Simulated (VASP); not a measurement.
# A single sheet of Bi2Se3: what the settings do to the work function, part 4 of 5

Wanted: the error that each setting leaves in the work function or ionisation potential of a single sheet of Bi2Se3.

VASP 6.6.1, plane waves and PAW; the level of theory is named at each step.

So far, highest filled level below the vacuum (eV): step 2 (the base run, PBE) 5.96; step 12 (a lower cutoff, ENCUT 280, PBE) 5.95; step 13 (another smearing width, SIGMA 0.02, PBE) 5.96; step 14 (another smearing width, SIGMA 0.4, PBE) 5.95; step 15 (another level, functional LDA, disp none) 6.17.

## Step 16: Another level, functional PBEsol, disp none

This step: PBEsol; plane waves and PAW (Se, Bi) (VASP 6.6.1).

Contents of INCAR:

```
SYSTEM = Bi2Se3
PREC = Normal
ENCUT = 350
EDIFF = 1E-06
NELM = 120
ISMEAR = 0
SIGMA = 0.05
LREAL = .FALSE.
ALGO = Normal
GGA = PS
NBANDS = 20
LORBIT = 11
LWAVE = .FALSE.
LCHARG = .FALSE.
KPAR = 4
LASPH = .TRUE.
IDIPOL = 3
LDIPOL = .TRUE.
DIPOL = 0.5 0.5 0.5
LVHAR = .TRUE.
LVACPOTAV = .TRUE.
```

Contents of POSCAR:

```
Bi2Se3
1.0
    4.1430000000      0.0000000000      0.0000000000
   -2.0715000000      3.5879432480      0.0000000000
    0.0000000000      0.0000000000     21.9661842666
Se Bi
3 2
Direct
    0.3333333330      0.6666666670      0.6585660980
    0.6666666670      0.3333333330      0.5000000000
    0.0000000000      0.0000000000      0.3414339020
    0.0000000000      0.0000000000      0.5879522560
    0.3333333330      0.6666666670      0.4120477440
```

Contents of KPOINTS:

```
Automatic mesh
0
Gamma
9 9 1
0 0 0
```

The projector-augmented-wave data sets are Se and Bi (PBE family, release 64).

Started as:

```sh
$ mpirun -np 4 vasp_std
```

The log of the run:

```text
[banner, memory and clock lines left out]
running    4 mpi-ranks, on    1 nodes
[...]
[... a notice as in an earlier step ...]

 LDA part: xc-table for (Slater+PW92), standard interpolation
 POSCAR, INCAR and KPOINTS ok, starting setup
[...]
entering main loop
       N       E                     dE             d eps       ncg     rms          rms(c)
DAV:   1     0.168733193337E+03    0.16873E+03   -0.76071E+03   480   0.755E+02
DAV:   2    -0.393965751180E+00   -0.16913E+03   -0.16528E+03   764   0.158E+02
DAV:   3    -0.218938065405E+02   -0.21500E+02   -0.21240E+02   572   0.647E+01
DAV:   4    -0.227181398272E+02   -0.82433E+00   -0.82197E+00   712   0.142E+01
[...]
DAV:  18    -0.219404774018E+02   -0.86861E-05   -0.26152E-07   372   0.235E-03    0.961E-04
DAV:  19    -0.219404806270E+02   -0.32252E-05   -0.11343E-07   348   0.139E-03    0.394E-04
DAV:  20    -0.219404812296E+02   -0.60264E-06   -0.16270E-08   264   0.578E-04
 [... a notice as in an earlier step ...]

   1 F= -.21940481E+02 E0= -.21940481E+02  d E =-.425218E-14
```

Run time: 8 s. Hardware: 4 MPI ranks of Intel Xeon 6975P-C (Granite Rapids), shared host; peak memory 0.87 GiB.

OUTCAR, selected parts (step 16):

```text
  Total       -0.7651882     -0.7651882     -0.4509805      0.0000000      0.0000000      0.0000000
  in kB       -3.7546004     -3.7546004     -2.2128564      0.0000000      0.0000000      0.0000000
  external PRESSURE =      -3.2406858 kB  Pullay stress =       0.0000000 kB

 POSITION                                       TOTAL-FORCE (eV/Angst)
 -----------------------------------------------------------------------------------
     -0.00000      2.39196     14.46618         0.000000     -0.000000     -0.008792
      2.07150      1.19598     10.98309         0.000000     -0.000000      0.000000
      0.00000      0.00000      7.50000        -0.000000      0.000000      0.008792
      0.00000      0.00000     12.91507         0.000000      0.000000     -0.095708
     -0.00000      2.39196      9.05112        -0.000000     -0.000000      0.095708
 -----------------------------------------------------------------------------------
    total drift:                                0.000000      0.000000      0.000121

  FREE ENERGIE OF THE ION-ELECTRON SYSTEM (eV)
  ---------------------------------------------------
  free  energy   TOTEN  =       -21.9404812296 eV

  energy  without entropy=      -21.9404812296  energy(sigma->0) =      -21.94048123

[... 2 parts as in an earlier step ...]

[... 1 further part left out ...]
[key lines of the parts left out:]
E-fermi :  -1.5204
```

The PAW data sets were made with PBE, which is usual practice but a small mismatch for other functionals.

Against the base run its depth below the vacuum changes by +0.03 eV.

## Step 17: Another level, functional RPBE, disp none

This step: RPBE; plane waves and PAW (Se, Bi) (VASP 6.6.1).

INCAR: that of step 16 with these lines changed.

```diff
@@ -9,3 +9,3 @@
 ALGO = Normal
-GGA = PS
+GGA = RP
 NBANDS = 20
```

POSCAR is that of step 16.

KPOINTS is that of step 16.

Started as:

```sh
$ mpirun -np 4 vasp_std
```

The log of the run:

```text
[... set-up lines as in an earlier step ...]
 entering main loop
       N       E                     dE             d eps       ncg     rms          rms(c)
DAV:   1     0.170722196114E+03    0.17072E+03   -0.75898E+03   480   0.755E+02
DAV:   2     0.270057644751E+01   -0.16802E+03   -0.16411E+03   764   0.157E+02
DAV:   3    -0.186186886973E+02   -0.21319E+02   -0.21073E+02   572   0.644E+01
DAV:   4    -0.194113581908E+02   -0.79267E+00   -0.78994E+00   704   0.140E+01
[...]
DAV:  18    -0.185942798899E+02   -0.73531E-05   -0.25475E-07   440   0.206E-03    0.172E-03
DAV:  19    -0.185942863147E+02   -0.64248E-05   -0.21883E-07   380   0.161E-03    0.579E-04
DAV:  20    -0.185942868403E+02   -0.52565E-06   -0.24158E-08   296   0.708E-04
 [... a notice as in an earlier step ...]

   1 F= -.18594287E+02 E0= -.18594287E+02  d E =-.861359E-12
```

Run time: 8 s. Hardware: 4 MPI ranks; peak memory 0.87 GiB; 29 s of CPU time.

Parts of OUTCAR (step 17):

```text
  Total        2.9614266      2.9614266      2.4859030      0.0000000     -0.0000000      0.0000000
  in kB       14.5310313     14.5310313     12.1977476      0.0000000     -0.0000000      0.0000000
  external PRESSURE =      13.7532701 kB  Pullay stress =       0.0000000 kB

 POSITION                                       TOTAL-FORCE (eV/Angst)
 -----------------------------------------------------------------------------------
     -0.00000      2.39196     14.46618        -0.000000      0.000000      0.389212
      2.07150      1.19598     10.98309        -0.000000     -0.000000     -0.000000
      0.00000      0.00000      7.50000         0.000000     -0.000000     -0.389212
      0.00000      0.00000     12.91507         0.000000     -0.000000     -0.055606
     -0.00000      2.39196      9.05112         0.000000      0.000000      0.055606
 -----------------------------------------------------------------------------------
    total drift:                                0.000000      0.000000      0.000119

  FREE ENERGIE OF THE ION-ELECTRON SYSTEM (eV)
  ---------------------------------------------------
  free  energy   TOTEN  =       -18.5942868403 eV

  energy  without entropy=      -18.5942868403  energy(sigma->0) =      -18.59428684

[... 2 parts as in an earlier step ...]

[... 1 further part left out ...]
[key lines of the parts left out:]
E-fermi :  -1.3873
```

Against the base run its depth below the vacuum changes by -0.08 eV.

## Step 18: Another level, functional optB88-vdW, disp nonlocal

This step: optB88-vdW; plane waves and PAW (Se, Bi) (VASP 6.6.1).

INCAR: that of step 17 with these lines changed.

```diff
@@ -9,3 +9,8 @@
 ALGO = Normal
-GGA = RP
+GGA = BO
+AGGAC = 0
+LUSE_VDW = .TRUE.
+PARAM1 = 0.1833333333
+PARAM2 = 0.22
+LASPH = .TRUE.
 NBANDS = 20
@@ -15,3 +20,2 @@
 KPAR = 4
-LASPH = .TRUE.
 IDIPOL = 3
```

POSCAR is that of step 17.

KPOINTS is that of step 17.

Started as:

```sh
$ mpirun -np 4 vasp_std
```

The log of the run:

```text
[banner, memory and clock lines left out]
running    4 mpi-ranks, on    1 nodes
[...]
|                                                                             |
|               ----> ADVICE to this user running VASP <----                  |
|                                                                             |
|     You have switched on vdW-DFT.                                           |
|     This routine was written and supplied by Jiri Klimes. We recommend      |
|     that you carefully read and cite the following publications:            |
|       J. Klimes, D.R. Bowler, A. Michelides                                 |
|          J. Phys.: Cond Matt. 22 022201 (2010)                              |
|       J. Klimes, D.R. Bowler, A. Michelides                                 |
|          Phys. Rev. B. 83, 195131 (2011)                                    |
|     and references therein.                                                 |
|                                                                             |

 [... a notice as in an earlier step ...]

 LDA part: xc-table for (Slater+PW92), standard interpolation
 POSCAR, INCAR and KPOINTS ok, starting setup
[...]
entering main loop
       N       E                     dE             d eps       ncg     rms          rms(c)
DAV:   1     0.179129080906E+03    0.17913E+03   -0.75649E+03   480   0.755E+02
DAV:   2     0.124162810889E+02   -0.16671E+03   -0.16279E+03   748   0.155E+02
DAV:   3    -0.977910620820E+01   -0.22195E+02   -0.21915E+02   564   0.653E+01
DAV:   4    -0.106161390370E+02   -0.83703E+00   -0.83313E+00   692   0.143E+01
[...]
DAV:  27    -0.965760570231E+01   -0.14866E-05   -0.67592E-07   424   0.511E-03    0.531E-06
DAV:  28    -0.965760777733E+01   -0.20750E-05   -0.87925E-07   416   0.565E-03    0.160E-05
DAV:  29    -0.965760749360E+01    0.28373E-06   -0.43815E-07   392   0.426E-03
 [... a notice as in an earlier step ...]

   1 F= -.96576075E+01 E0= -.96576075E+01  d E =-.489586E-15
```

It took 75 s on 4 MPI ranks; peak memory 1.9 GiB.

Parts of OUTCAR (step 18):

```text
  Total        1.5214993      1.5214993      1.7531400      0.0000000      0.0000000     -0.0000000
  in kB        7.4656430      7.4656430      8.6022499      0.0000000      0.0000000     -0.0000000
  external PRESSURE =       7.8445119 kB  Pullay stress =       0.0000000 kB

 POSITION                                       TOTAL-FORCE (eV/Angst)
 -----------------------------------------------------------------------------------
     -0.00000      2.39196     14.46618        -0.000000      0.000000      0.325406
      2.07150      1.19598     10.98309         0.000000     -0.000000      0.000000
      0.00000      0.00000      7.50000         0.000000      0.000000     -0.325406
      0.00000      0.00000     12.91507        -0.000000      0.000000     -0.129732
     -0.00000      2.39196      9.05112        -0.000000      0.000000      0.129732
 -----------------------------------------------------------------------------------
    total drift:                                0.000008      0.000006      0.000153

  FREE ENERGIE OF THE ION-ELECTRON SYSTEM (eV)
  ---------------------------------------------------
  free  energy   TOTEN  =        -9.6576074936 eV

  energy  without entropy=       -9.6576074936  energy(sigma->0) =       -9.65760749

[... 2 parts as in an earlier step ...]

[... 1 further part left out ...]
[key lines of the parts left out:]
E-fermi :  -1.6274
```

Against the base run its depth below the vacuum changes by +0.24 eV.

## Step 19: Another level, functional r2SCAN, disp none

This step: r2SCAN; plane waves and PAW (Se, Bi) (VASP 6.6.1).

INCAR: that of step 18 with these lines changed.

```diff
@@ -9,7 +9,3 @@
 ALGO = Normal
-GGA = BO
-AGGAC = 0
-LUSE_VDW = .TRUE.
-PARAM1 = 0.1833333333
-PARAM2 = 0.22
+METAGGA = R2SCAN
 LASPH = .TRUE.
```

POSCAR is that of step 18.

KPOINTS is that of step 18.

Started as:

```sh
$ mpirun -np 4 vasp_std
```

The log of the run:

```text
[banner, memory and clock lines left out]
running    4 mpi-ranks, on    1 nodes
[...]
[... a notice as in an earlier step ...]

 LDA part: xc-table for (None), standard interpolation
 POSCAR, INCAR and KPOINTS ok, starting setup
[...]
entering main loop
       N       E                     dE             d eps       ncg     rms          rms(c)
DAV:   1     0.283344203465E+02    0.28334E+02   -0.77500E+03   480   0.765E+02
DAV:   2    -0.144206025860E+03   -0.17254E+03   -0.16876E+03   744   0.162E+02
DAV:   3    -0.166349242919E+03   -0.22143E+02   -0.21885E+02   568   0.664E+01
DAV:   4    -0.167158189312E+03   -0.80895E+00   -0.80667E+00   708   0.142E+01
[...]
DAV:  18    -0.162038994270E+03   -0.37109E-05   -0.35361E-07   428   0.517E-03    0.143E-03
DAV:  19    -0.162038995781E+03   -0.15116E-05   -0.24627E-07   384   0.417E-03    0.339E-04
DAV:  20    -0.162038996030E+03   -0.24857E-06   -0.59081E-08   284   0.205E-03
 [... a notice as in an earlier step ...]

   1 F= -.16203900E+03 E0= -.16203900E+03  d E =-.494947E-13
```

Wall time 24 s (4 MPI ranks); peak memory 0.91 GiB; 87 s of CPU time.

From OUTCAR (step 19):

```text
  Total        0.4181374      0.4181374      0.3909831      0.0000000     -0.0000000      0.0000000
  in kB        2.0517027      2.0517027      1.9184631      0.0000000     -0.0000000      0.0000000
  external PRESSURE =       2.0072895 kB  Pullay stress =       0.0000000 kB

 POSITION                                       TOTAL-FORCE (eV/Angst)
 -----------------------------------------------------------------------------------
     -0.00000      2.39196     14.46618        -0.000000      0.000000      0.035195
      2.07150      1.19598     10.98309         0.000000      0.000000     -0.000000
      0.00000      0.00000      7.50000         0.000000     -0.000000     -0.035195
      0.00000      0.00000     12.91507         0.000000     -0.000000      0.041505
     -0.00000      2.39196      9.05112        -0.000000      0.000000     -0.041505
 -----------------------------------------------------------------------------------
    total drift:                                0.000004     -0.000002      0.000021

  FREE ENERGIE OF THE ION-ELECTRON SYSTEM (eV)
  ---------------------------------------------------
  free  energy   TOTEN  =      -162.0389960297 eV

  energy  without entropy=     -162.0389960297  energy(sigma->0) =     -162.03899603

[... 2 parts as in an earlier step ...]

[... 1 further part left out ...]
[key lines of the parts left out:]
E-fermi :  -1.7049
```

Against the base run its depth below the vacuum changes by +0.27 eV.

## Step 20: Side by side

Times are for 4 MPI ranks of Intel Xeon 6975P-C (Granite Rapids), shared host. Results by setting:

| no. | functional | highest filled level below the vacuum (eV) | time | memory (GiB) |
| --- | --- | --- | --- | --- |
| 1 | LDA | 6.168 | 5.8 s | 0.73 |
| 2 | PBEsol | 5.986 | 8 s | 0.87 |
| 3 | RPBE | 5.878 | 8 s | 0.87 |
| 4 | optB88-vdW | 6.195 | 75 s | 1.9 |
| 5 | r2SCAN | 6.222 | 24 s | 0.91 |

(Part 4 of 5 ends here.)

[Lines on the potential files, build, host, timing and source positions are cut from VASP's logs without a mark.]

[Logs are printed without paths, hosts, clocks, repeated set-up lines and the standing remarks that a program may print on its own settings, such as how far it seeks lower states.]

[Hosts, paths, dates, database ids (printed as entryN), source tags and the programs' standing remarks are cut or masked in the printed files.]

[Runs that stopped without an error message from VASP are left out.]

[In band tables of VASP the shares of atoms and orbitals are scaled to a sum of 1 inside the atoms' spheres.]
